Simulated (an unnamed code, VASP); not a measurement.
# MoP in two plane-wave programs

One calculation is typed for both programs; each brings its own data sets. How far apart do they land? The cell is taken from a series of runs on this material, whose earlier steps may have relaxed, scaled, displaced or heated it; both programs get it as it stands.

Program: the unnamed code. Level of theory: plane waves, with VASP 6.6.1 beside it; PBE. Results are calculated unless marked as measured.

## (1) Starting point

It takes space group P-6m2 (No. 187, hexagonal). Conventional cell: a = 3.241 Å, b = 3.241 Å, c = 3.194 Å, α = 90.00°, β = 90.00°, γ = 120.00°. Nearest to Mo lie 6 P at 2.46 Å. P has 6 Mo at 2.46 Å nearest. Farther neighbours are not listed.

## (2) the unnamed code: zone-centre phonons, PBE

The unnamed code runs on its default PAW (the set named soft_2) files.

Second derivatives magnify differences that forces hide, and they need a tight electronic threshold.

input.yaml

```yaml
crystal:
  lattice:
    - [3.2411872066, 0.0, 0.0]
    - [-1.6205936033, 2.8069504594, 0.0]
    - [0.0, 0.0, 3.1941829959]
  atoms:
    - { symbol: Mo, position: [0.0, 0.0, 0.0] }
    - { symbol: P, position: [0.3333333333, 0.6666666667, 0.5] }
kpoints:
  mp_grid: { grid: [6, 6, 6] }
hamiltonian:
  xc: pbe
scf:
  occupations: { method: methfessel_paxton, width: 0.2 }
output:
  eigenvalues: true
phonons:
  method: dfpt
  qmesh: [2, 2, 2]
  temperatures: { t_max: 1000, t_step: 50 }
  qpath:
    path:
      - [[0.0, 0.0, 0.0], [0.5, 0.0, 0.0], [0.33333333, 0.33333333, 0.0], [0.0, 0.0, 0.0], [0.0, 0.0, 0.5], [0.5, 0.0, 0.5], [0.33333333, 0.33333333, 0.5], [0.0, 0.0, 0.5]]
      - [[0.5, 0.0, 0.5], [0.5, 0.0, 0.0]]
      - [[0.33333333, 0.33333333, 0.5], [0.33333333, 0.33333333, 0.0]]
    npoints: 10
```

On the command line:

```bash
$ dft run input.yaml --threads 4 --pin off --max-ram 10240MiB --backend cpu --events-out ev --progress --plain --runs-dir out
```

Numbers of over 12 decimals in the logs are rounded to 6 here.

Output:

```text
Engine: dft, aarch64-unknown-linux-gnu
Pseudopotentials: kind: paw
Pseudopotential: Mo, paw, valence charge 14, recommended cutoff 420 eV (normal), Mo.paw
Pseudopotential: P, paw, valence charge 5, recommended cutoff 420 eV (normal), P.paw
Functional definition: PBE
  parameter kappa = 0.804
  parameter beta = 0.066725
  exchange = pbe_x(kappa = kappa, mu = beta*pi^2/3)
  correlation = pbe_c(beta = beta)
Crystal: 2 atoms, lattice volume = 29.060 Å³
Basis set: ecut = 420 eV, 575 PW (Γ), exchange–correlation on 48×48×48 points (8 copies of the dense FFT grid, shifted against one another)
Bands: 14, of which v1, the nominal top of the filled ones, is band 10 counted from 1 (9 counted from 0)
Symmetry: 12 space group operations
k-points: 28 of 216 (time reversal used)
Non-local potential: Mo, projectors of the file, l = 0: 3, l = 1: 2, l = 2: 2, l = 3: 1
Non-local potential: P, projectors of the file, l = 0: 2, l = 1: 2, l = 2: 2
PAW form: soft (Blöchl's): semilocal exchange-correlation on the pseudo side does not see the compensation charge
PAW one-centre angular grid: Mo, 590 points (default); XC on 64 Gauss nodes
PAW one-centre angular grid: P, 110 points (default); XC on 64 Gauss nodes
Initial density: superposition of atomic densities (neutral atoms: chi_scale 0, normalization atom), corrected by the library's trained network
Initial wavefunctions: pseudopotential atomic-orbital guess
Functional: x = pbe(κ = 0.804, μ = 0.219515), c = pbe(β = 0.066725)
SCF iter   1: F=—  HF=-5713.053152 eV  |F-HF|=—  |Δ(HF+E_count)|=         —  Δρ=6.61e-3  dr2=4.70e-3  ethr=1.77e-3  ⟨swp⟩=5.0  Hψ=2237  notcnv=0
preconditioner: auto → none  [insulator: Δε(μ)=0.162 eV  Ē_g=8.746 eV  σ=0.200 eV  W_gap=0.52  n_scr=8 (ndim 8)  ℏωp=22.8 eV  f_vac=0.000  D(μ)=0.77/eV (n_scr^D=2)  ε∞_Penn≈7.8]
SCF iter   2: F=—  HF=-5713.054433 eV  |F-HF|=—  |Δ(HF+E_count)|=   1.28e-3  S|Δr|=    0.00e0  Δρ=3.28e-3  dr2=8.36e-4  ethr=2.48e-5  ⟨swp⟩=1.2  Hψ=664  notcnv=0
SCF iter   3: F=—  HF=-5713.055232 eV  |F-HF|=—  |Δ(HF+E_count)|=   7.99e-4  S|Δr|=    0.00e0  Δρ=6.40e-4  dr2=3.13e-5  ethr=4.40e-6  ⟨swp⟩=2.1  Hψ=546  notcnv=0
SCF iter   4: F=—  HF=-5713.055263 eV  |F-HF|=—  |Δ(HF+E_count)|=   3.05e-5  S|Δr|=    0.00e0  Δρ=4.30e-5  dr2=1.70e-7  ethr=1.65e-7  ⟨swp⟩=2.5  Hψ=591  notcnv=0
SCF iter   5: F=—  HF=-5713.055261 eV  |F-HF|=—  |Δ(HF+E_count)|=   1.26e-6  S|Δr|=    0.00e0  Δρ=6.74e-6  dr2=4.16e-9  ethr=8.93e-10  ⟨swp⟩=2.0  Hψ=587  notcnv=0
SCF iter   6: F=—  HF=-5713.055261 eV  |F-HF|=—  |Δ(HF+E_count)|=   2.74e-9  S|Δr|=    0.00e0  Δρ=1.02e-6  dr2=1.07e-10  ethr=2.19e-11  ⟨swp⟩=2.3  Hψ=580  notcnv=0
SCF iter   7: F=-5713.055261 eV  HF=-5713.055261 eV  |F-HF|=9.09e-13  |Δ(HF+E_count)|=  7.64e-11  S|Δr|=    0.00e0  Δρ=8.10e-8  dr2=7.96e-13  ethr=1.00e-12  ⟨swp⟩=6.4  Hψ=1731  notcnv=0
SCF 1 converged in 7 iterations: F = -5713.055261 eV  dr2 = 7.96e-13
  greatest PAW one-centre occupation: 0.998 electrons in one spin orbital (limit 2), on the Mo atom at site 0 (counted from 0), in its partial waves of l = 0
phonons: the bands overlap, so this run is a metal and interpolates without the dipole-dipole term. If the crystal is really an insulator or semiconductor, its LO-TO splitting is missing
NSCF: frozen V_eff on 28 k-points
NSCF: frozen V_eff on 52 k-points
DFPT response loops at q = (0, 0, 0) (fractional): preconditioner auto → Kerker (q_TF=auto, 2.542 Å⁻¹) (partly filled bands, converged f_vac=0.000); β = 1.00, the filter's whole step (`scf.mixing.beta` (0.50) is not read by the response loops under this deck's `scf.mixing.preconditioner`; to damp them name `kerker` or `kerker_dos`, under which they read `scf.mixing.beta`, and type it under 1.00, their step now; both keys bind the ground state too); Broyden in place of MSR1
NSCF: frozen V_eff on 104 k-points
DFPT response loops at q = (0, 0, -0.5) (fractional): mixed as the last ones told, above
NSCF: frozen V_eff on 104 k-points
DFPT response loops at q = (0, -0.5, 0) (fractional): mixed as the last ones told, above
NSCF: frozen V_eff on 104 k-points
DFPT response loops at q = (0, -0.5, -0.5) (fractional): mixed as the last ones told, above
SCF converged after 7 iterations
Stability not checked: this state was not tested for a lower state beside it, because cold or Methfessel-Paxton smearing, or corrected tetrahedra, fill the levels in a way that the test cannot read (fill_not_monotonic; see scf.lower_state_search)
Free energy (F): -5713.055261 eV
Harris-Foulkes:  -5713.055261 eV  (|F-HF|=9.09e-13)
Internal energy: -5713.058072 eV  (E = F + TS)
E sigma→0 (E₀):  -5713.055964 eV
Entropy (-TS):   0.002811 eV (1.405 meV/atom)
Fermi energy:    17.073356 eV
Step filling:    the computed levels leave a gap of 0.0181 eV = 0.1 smearing widths at the electron count; against every level under it full and every level over it empty, smearing changes F+E_penalty+E_count by -0.173 meV and its σ→0 estimate by -0.876 meV
--- Per-component energies (eV) ---
  E_band       = -66.916782
  E_kinetic    = 516.672820
  E_local      = -1034.922361  (includes V_loc(G=0)·N_el)
  E_nonlocal   = 176.233705
  E_hartree    = 359.806038
  E_xc         = -247.250703
  E_vxc        = -292.879254  (∫ρ·V_xc dr)
  E_paw        = -3770.781806  (= ΣΔE_a)
  E_vpaw       = -151.633815  (= ΣTr[D̂ρ^β])
  E_aug_tail   = 0.000053  (compensation charges beyond the density's cutoff)
  E_ewald      = -1712.815819
  E_smearing   = 0.002811  (= −TS)
  E_closure    = 0.000000  (closes the sum)
  Σ components = -5713.055261   (vs F -5713.055261, Δ=0.00e0)
--- Band table (eV; the first three rows and the last of 28) ---
  k-point 0: bands = [... 6 lower, 13.7237, 13.7237, 16.3425, 17.2808, 17.2808, 21.0802, 21.0802, 22.4826]
  k-point 1: bands = [... 6 lower, 13.9238, 13.9238, 16.3337, 16.3954, 16.3954, 21.5155, 21.5155, 22.8489]
  k-point 2: bands = [... 6 lower, 14.2904, 14.2904, 15.4329, 15.4329, 17.4006, 20.6264, 20.6264, 23.7495]
  k-point 27: bands = [... 6 lower, 11.3477, 13.7917, 15.7329, 18.5358, 20.2138, 21.1406, 21.2541, 21.8952]
--- Phonons (Γ-DFPT): 4 representative perturbations + reference (Σ response iterations 12) ---
  ASR residual: 6.411e-5 → 0.000e0 eV/Å²; symmetrization residual: 6.219e-6 eV/Å²
  ASR residual per site (eV/Å²): 6.41e-5 6.82e-6
  Γ frequencies (cm⁻¹): 0.00 0.00 0.00 399.36 399.84 399.84
--- Phonons (arbitrary-q DFPT): 4 irreducible q on the 2×2×2 mesh ---
  q = [0.0000, 0.0000, 0.0000] (star 1, of the zone-centre solve; hermiticity 9.03e-7, symmetrization 9.36e-14): -0.00 -0.00 0.00 399.36 399.84 399.84
  q = [0.0000, 0.0000, -0.5000] (star 1, 4 solved perturbations in 160 linear systems a pass and spin channel, the states on 52 of 216 k-point pairs; hermiticity 2.71e-13, symmetrization 1.37e-13): 193.19 193.19 268.53 294.81 294.81 415.60
  q = [0.0000, -0.5000, 0.0000] (star 3, 6 solved perturbations on 52 of 216 k-point pairs; hermiticity 5.73e-7, symmetrization 5.28e-15): 121.06 194.64 220.78 347.13 376.35 430.23
  q = [0.0000, -0.5000, -0.5000] (star 3, 6 solved perturbations on 52 of 216 k-point pairs; hermiticity 3.68e-7, symmetrization 3.93e-15): 172.69 209.33 235.63 340.94 387.13 403.31
  sum rule: each row above includes the acoustic sum rule's correction from the zone centre's row sums; it moved no ω² by more than (0.43 cm⁻¹)²
  mesh force constants: q→R imaginary residual 2.43e-17; ASR residual 6.411e-5 → 0.000e0 eV/Å²; symmetrization residual 1.776e-14 eV/Å²
  interpolated dispersion: 93 rows × 6 modes
  density of states and harmonic sums: on the 22×22×20 q-mesh, interpolated from the force constants of a 2×2×2 supercell (no non-analytic term)
  largest difference from the sums on the solved wave vectors: F 6.42e-2 eV, S 9.65e-5 and C_V 3.23e-5 eV/K
  zero-point energy: 0.104116 eV/cell   skipped modes (ω ≤ 0): 3   left out of the sums: 5.17e-5 of the cell's modes: C_V's classical limit lies that fraction below 3 k_B per atom; for a crystal, a wire or a layer, F and S can be off by more, and a phonons.interpolated_qmesh denser along its periods is the remedy for the sampling
```

Elapsed: 8.7 s, on 4 threads of Arm Neoverse V2, shared host; peak memory 0.41 GiB.

Reading the cycles: dr2 is the Hartree energy of the density residual (eV), the measure of convergence; HF is the Harris–Foulkes estimate of the energy, which meets the free energy F at convergence.

(Part 1 of 2 ends here.)

[Lines on the potential files, build, host, timing and source positions are cut from VASP's logs without a mark.]

[Logs are printed without paths, hosts, clocks, repeated set-up lines and the standing remarks that a program may print on its own settings, such as how far it seeks lower states.]

[Hosts, paths, dates, database ids (printed as entryN), source tags and the programs' standing remarks are cut or masked in the printed files.]

[VASP runs that did not converge can be left out without a line of their own.]
